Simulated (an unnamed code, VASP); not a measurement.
# Cross-check of CoO between VASP and the unnamed code, part 2 of 2

Wanted: the spread between two codes on one cell, functional and k mesh. The cell is taken from a series of runs on this material, whose earlier steps may have relaxed, scaled, displaced or heated it; both programs get it as it stands.

VASP 6.6.1 and the unnamed code.

So far: The starting structure; the unnamed code: single point, PBE, DFT+U.

**3. VASP: single point, PBE, DFT+U**

Level of this step: PBE, DFT+U (Co d 5.66 eV), spin-polarised from a ferrimagnetic start; plane waves and PAW (Co, O) (VASP).

The same cell, functional, mesh and smearing now go to VASP, with its own data sets.

Lines of VASP's logs that name or quote its potential files are left out.

The input, INCAR:

```
SYSTEM = CoO
PREC = Accurate
ENCUT = 520
EDIFF = 1E-06
NELM = 200
ISMEAR = -1
SIGMA = 0.05
LREAL = .FALSE.
ALGO = Normal
GGA = PE
NBANDS = 33
ISPIN = 2
MAGMOM = 2.63 2.63 -2.62 0.11 -0.05 0.11
LDAU = .TRUE.
LDAUTYPE = 2
LDAUL = 2 -1
LDAUU = 5.66 0
LDAUJ = 0 0
LDAUPRINT = 1
LASPH = .TRUE.
LMAXMIX = 4
LORBIT = 11
LWAVE = .FALSE.
LCHARG = .FALSE.
ISIF = 2
GGA_COMPAT = .FALSE.
KPAR = 2
```

The input, POSCAR:

```
CoO
1.0
    0.0000000000      2.1315000000      2.1315000000
    0.0000000000      2.1315000000     -2.1315000000
   -6.3945000000     -2.1315000000      0.0000000000
Co O
3 3
Direct
    0.0000000000      0.0000000000      0.0000000000
    0.3333333333      0.3333333333      0.6666666667
    0.6666666667      0.6666666667      0.3333333333
    0.8333333333      0.8333333333      0.6666666667
    0.1666666667      0.1666666667      0.3333333333
    0.5000000000      0.5000000000      0.0000000000
```

The input, KPOINTS:

```
Automatic mesh
0
Gamma
9 9 9
0 0 0
```

The projector-augmented-wave data sets are Co and O (PBE family, release 64).

The run is started by

```
> mpirun -np 2 vasp_std
```

Numbers of over 12 decimals in the logs are rounded to 6 here.

Log:

```text
[banner, memory and clock lines left out]
running    2 mpi-ranks, on    1 nodes
 distrk:  each k-point on    1 cores,    2 groups
 distr:  one band on    1 cores,    1 groups

 POSCAR found type information on POSCAR CoO
 POSCAR found :  2 types and       6 ions
 LDA part: xc-table for (Slater+PW92), standard interpolation
 POSCAR, INCAR and KPOINTS ok, starting setup
 FFT: planning ... GRIDC
 FFT: planning ... GRID_SOFT
 FFT: planning ... GRID
 WAVECAR not read
 entering main loop
       N       E                     dE             d eps       ncg     rms          rms(c)
DAV:   1     0.434518537824E+03    0.43452E+03   -0.20536E+04  9932   0.168E+03
DAV:   2     0.253606372294E+02   -0.40916E+03   -0.37363E+03 10084   0.390E+02
DAV:   3    -0.324674644298E+02   -0.57828E+02   -0.55196E+02 11614   0.165E+02
DAV:   4    -0.344144956042E+02   -0.19470E+01   -0.19331E+01 11425   0.324E+01
DAV:   5    -0.344627078443E+02   -0.48212E-01   -0.48184E-01 13728   0.471E+00    0.281E+01
DAV:   6    -0.318293263739E+02    0.26334E+01   -0.53393E+01 14794   0.110E+02    0.394E+01
DAV:   7    -0.314926181855E+02    0.33671E+00   -0.32167E+01 13445   0.896E+01    0.280E+01
DAV:   8    -0.305468124655E+02    0.94581E+00   -0.55071E+00 12755   0.497E+01    0.132E+01
DAV:   9    -0.331340460265E+02   -0.25872E+01   -0.78095E+00 16414   0.238E+01    0.886E+00
DAV:  10    -0.338965719141E+02   -0.76253E+00   -0.96084E-01 14710   0.173E+01    0.362E+00
DAV:  11    -0.342741379623E+02   -0.37757E+00   -0.39936E-01 13762   0.162E+01    0.187E+00
DAV:  12    -0.344231884064E+02   -0.14905E+00   -0.14629E-01 13387   0.632E+00    0.111E+00
DAV:  13    -0.344389245756E+02   -0.15736E-01   -0.30360E-02 13400   0.279E+00    0.695E-01
DAV:  14    -0.344483944229E+02   -0.94698E-02   -0.10470E-02 15745   0.262E+00    0.371E-01
DAV:  15    -0.344484708192E+02   -0.76396E-04   -0.72753E-03 15548   0.158E+00    0.163E-01
DAV:  16    -0.344494816838E+02   -0.10109E-02   -0.33470E-03 12556   0.678E-01    0.854E-02
DAV:  17    -0.344494886374E+02   -0.69536E-05   -0.41662E-04 11700   0.176E-01    0.827E-02
DAV:  18    -0.344494733146E+02    0.15323E-04   -0.46363E-05 15054   0.851E-02    0.546E-02
DAV:  19    -0.344494846165E+02   -0.11302E-04   -0.23238E-05 14073   0.181E-01    0.293E-02
DAV:  20    -0.344494796739E+02    0.49426E-05   -0.32698E-05 15021   0.153E-01    0.126E-02
DAV:  21    -0.344494804709E+02   -0.79697E-06   -0.19661E-05 15037   0.440E-02    0.825E-03
DAV:  22    -0.344494801902E+02    0.28072E-06   -0.53884E-07  8499   0.301E-02
   1 F= -.34449480E+02 E0= -.34449480E+02  d E =-.142963E-07  mag=     3.0000
```

From OUTCAR (step 3):

```text
ion  position               nearest neighbor table
   1  0.000  0.000  0.000-   4 2.13   5 2.13   6 2.13   6 2.13   6 2.13   6 2.13   2 3.01   3 3.01
                             3 3.01   2 3.01   3 3.01   2 3.01   2 3.01   3 3.01
   2  0.333  0.333  0.667-   6 2.13   4 2.13   4 2.13   4 2.13   4 2.13   5 2.13   1 3.01   1 3.01
                             1 3.01   3 3.01   1 3.01   3 3.01   3 3.01   3 3.01
   3  0.667  0.667  0.333-   6 2.13   5 2.13   5 2.13   5 2.13   5 2.13   4 2.13   1 3.01   1 3.01
                             1 3.01   1 3.01   2 3.01   2 3.01   2 3.01   2 3.01
   4  0.833  0.833  0.667-   1 2.13   2 2.13   2 2.13   2 2.13   2 2.13   3 2.13
   5  0.167  0.167  0.333-   1 2.13   3 2.13   3 2.13   3 2.13   3 2.13   2 2.13
   6  0.500  0.500  0.000-   2 2.13   3 2.13   1 2.13   1 2.13   1 2.13   1 2.13

  LATTYP: Found a body centered tetragonal cell.
 ALAT       =     3.0143962082
 C/A-ratio  =     4.2426406871

 Subroutine GETGRP returns: Found 16 space group operations
 (whereof 16 operations were pure point group operations)

The static configuration has the point symmetry D_4h.

 Found     75 irreducible k-points:

   k-points           NKPTS =     75   k-points in BZ     NKDIM =     75   number of bands    NBANDS=     33

   dimension x,y,z NGX =    24 NGY =   24 NGZ =   50
   dimension x,y,z NGXF=    48 NGYF=   48 NGZF=  100

   ENCUT  =  520.0 eV  38.22 Ry    6.18 a.u.   5.60  5.60 12.53*2*pi/ulx,y,z

   NELECT =      45.0000    total number of electrons

 k-points in reciprocal lattice and weights: Automatic mesh
   0.00000000  0.00000000  0.00000000       0.001
   0.11111111  0.00000000 -0.00000000       0.011
   0.22222222  0.00000000 -0.00000000       0.011
   0.33333333  0.00000000 -0.00000000       0.011
   0.44444444  0.00000000 -0.00000000       0.011
   0.11111111  0.11111111 -0.00000000       0.011
   0.22222222  0.11111111 -0.00000000       0.022
   0.33333333  0.11111111 -0.00000000       0.022
   0.44444444  0.11111111  0.00000000       0.022
[...]
o =  1.0199  v =  0.0000  0.0000  0.0000  0.0000  0.0000  0.0000  0.0000 -0.5000  0.0000  0.8660      0.0000  0.0000  0.0000  0.0000  0.0000  0.0000  0.0000  0.0000  0.0000  0.0000
  o =  1.0242  v =  0.0000  0.0000  0.0000  0.0000  0.0000  0.0000 -0.0000  0.8660  0.0000  0.5000      0.0000  0.0000  0.0000  0.0000  0.0000  0.0000  0.0000  0.0000  0.0000  0.0000

 average (electrostatic) potential at core
       1 -81.3346       2 -81.3346       3 -81.3296       4 -67.5535       5 -67.5370
       6 -67.5535

 E-fermi :   7.6339

 spin component 1
 k-point     1 :       0.0000    0.0000    0.0000
  band No.  band energies     occupation
    ...
     20       5.3022      1.00000
     21       5.3022      1.00000
     22       5.3741      1.00000
     23       5.3749      1.00000
     24       5.4584      1.00000
     25       8.6870      0.00000
     26       9.1464      0.00000
     27       9.6058      0.00000
     28      11.2516      0.00000
     29      13.6397      0.00000
    ...

 k-point     2 :       0.1111    0.0000   -0.0000
  band No.  band energies     occupation
    ...
     20       4.8975      1.00000
     21       5.3357      1.00000
     22       5.3556      1.00000
     23       5.4800      1.00000
     24       5.5749      1.00000
     25       8.9221      0.00000
     26       9.7763      0.00000
     27       9.8521      0.00000
     28      11.4335      0.00000
     29      13.8387      0.00000
    ...

 k-point     3 :       0.2222    0.0000   -0.0000
  band No.  band energies     occupation
    ...
     20       5.1216      1.00000
     21       5.6281      1.00000
     22       5.6963      1.00000
     23       5.8316      1.00000
     24       5.8903      1.00000
     25       9.4320      0.00000
     26      10.4553      0.00000
     27      10.9692      0.00000
     28      11.8734      0.00000
     29      14.0541      0.00000
    ...

 k-point     4 :       0.3333    0.0000   -0.0000
  band No.  band energies     occupation
    ...
     20       5.2651      1.00000
     21       5.7422      1.00000
     22       6.1950      1.00000
     23       6.3452      1.00000
     24       6.4172      1.00000
     25       9.9982      0.00000
     26      11.1351      0.00000
     27      11.7652      0.00000
     28      12.7071      0.00000
     29      13.7224      0.00000
    ...

 k-point     5 :       0.4444    0.0000   -0.0000
  band No.  band energies     occupation
    ...
     20       5.4718      1.00000
     21       5.7246      1.00000
     22       6.5680      1.00000
     23       6.6894      1.00000
     24       6.7470      1.00000
     25      10.4116      0.00000
     26      11.5908      0.00000
     27      12.0526      0.00000
     28      13.1882      0.00000
     29      13.7827      0.00000
    ...

 k-point     6 :       0.1111    0.1111   -0.0000
  band No.  band energies     occupation
    ...
     20       5.0927      1.00000
     21       5.1368      1.00000
     22       5.3595      1.00000
     23       5.6829      1.00000
     24       5.7396      1.00000
     25       9.1533      0.00000
     26       9.8272      0.00000
     27      10.4621      0.00000
     28      11.6422      0.00000
     29      13.9616      0.00000
    ...

  Total        4.2483742     -0.2191327     -0.2191327      0.0000000      0.0000000      0.0000000
  in kB      117.1456269     -6.0424142     -6.0424142      0.0000000      0.0000000      0.0000000
  external PRESSURE =      35.0202662 kB  Pullay stress =       0.0000000 kB

  energy-cutoff  :      520.00
  volume of cell :       58.10
      direct lattice vectors                 reciprocal lattice vectors
     0.000000000  2.131500000  2.131500000    -0.078192196  0.234576589  0.234576589
     0.000000000  2.131500000 -2.131500000    -0.078192196  0.234576589 -0.234576589
    -6.394500000 -2.131500000  0.000000000    -0.156384393  0.000000000  0.000000000

 POSITION                                       TOTAL-FORCE (eV/Angst)
 -----------------------------------------------------------------------------------
      0.00000      0.00000      0.00000        -0.004398     -0.000000     -0.000000
     -4.26300     -0.00000      0.00000         0.004398     -0.000000     -0.000000
     -2.13150      2.13150      0.00000        -0.000000     -0.000000     -0.000000
     -4.26300      2.13150      0.00000        -0.035832      0.000000     -0.000000
     -2.13150      0.00000      0.00000         0.000000      0.000000      0.000000
      0.00000      2.13150      0.00000         0.035832     -0.000000     -0.000000
 -----------------------------------------------------------------------------------
    total drift:                               -0.000001      0.000000      0.000000

  FREE ENERGIE OF THE ION-ELECTRON SYSTEM (eV)
  ---------------------------------------------------
  free  energy   TOTEN  =       -34.4494801902 eV

  energy  without entropy=      -34.4494801759  energy(sigma->0) =      -34.44948018

 total charge
# of ion       s       p       d       tot
------------------------------------------
    1        0.305   0.370   7.146   7.822
    2        0.305   0.370   7.146   7.822
    3        0.305   0.370   7.146   7.822
    4        1.550   3.473   0.000   5.023
    5        1.549   3.475   0.000   5.024
    6        1.550   3.473   0.000   5.023
--------------------------------------------------
tot          5.564  11.531  21.438  38.534

 magnetization (x)
# of ion       s       p       d       tot
------------------------------------------
    1        0.020   0.017   2.772   2.809
    2        0.020   0.017   2.772   2.809
    3       -0.019  -0.016  -2.770  -2.805
    4        0.012   0.106   0.000   0.118
    5       -0.007  -0.071   0.000  -0.078
    6        0.012   0.106   0.000   0.118
--------------------------------------------------
tot          0.039   0.159   2.774   2.972

[... 6 further parts left out ...]
```

The magnetic state follows from one typed start and may not be the lowest.

**4. Comparison**

Known differences besides the potentials themselves: VASP starts from the moments at which the unnamed code ended; U acts on the PAW sphere in VASP and on atomic orbitals in the unnamed code, so only states and trends compare; the data sets hold 69 valence electrons in the unnamed code (on its default PAW (the set named soft_2) files) and 45 in VASP; the cutoff is 420 eV in the unnamed code and 520 eV in VASP; site moments are counted in spheres of each program's own size. Total energies have different zeros and are not compared.

The two programs side by side:

```
          quantity  unnamed  VASP  difference
 total moment (μB)    3.00   3.00        0.00
moment on Co1 (μB)    2.63   2.81       -0.18
moment on Co2 (μB)    2.63   2.81       -0.18
moment on Co3 (μB)   -2.62  -2.81       +0.18
 moment on O4 (μB)    0.11   0.12        0.00
 moment on O6 (μB)    0.11   0.12        0.00
 moment on O5 (μB)   -0.05  -0.08       +0.03
```

**5. Results**

- difference in total moment (single point, PBE, DFT+U): 0 μB

**Reading.** The difference in total moment is 0 μB (single point, PBE, DFT+U). The data sets hold unlike numbers of valence electrons (69 in the unnamed code and 45 in VASP), so part of the differences may come from the potentials. How closely two codes agree says nothing of how well the functional describes the real material.

[Lines on the potential files, build, host, timing and source positions are cut from VASP's logs without a mark.]

[Logs are printed without paths, hosts, clocks, repeated set-up lines and the standing remarks that a program may print on its own settings, such as how far it seeks lower states.]

[Hosts, paths, dates, database ids (printed as entryN), source tags and the programs' standing remarks are cut or masked in the printed files.]

[VASP runs that did not converge can be left out without a line of their own.]
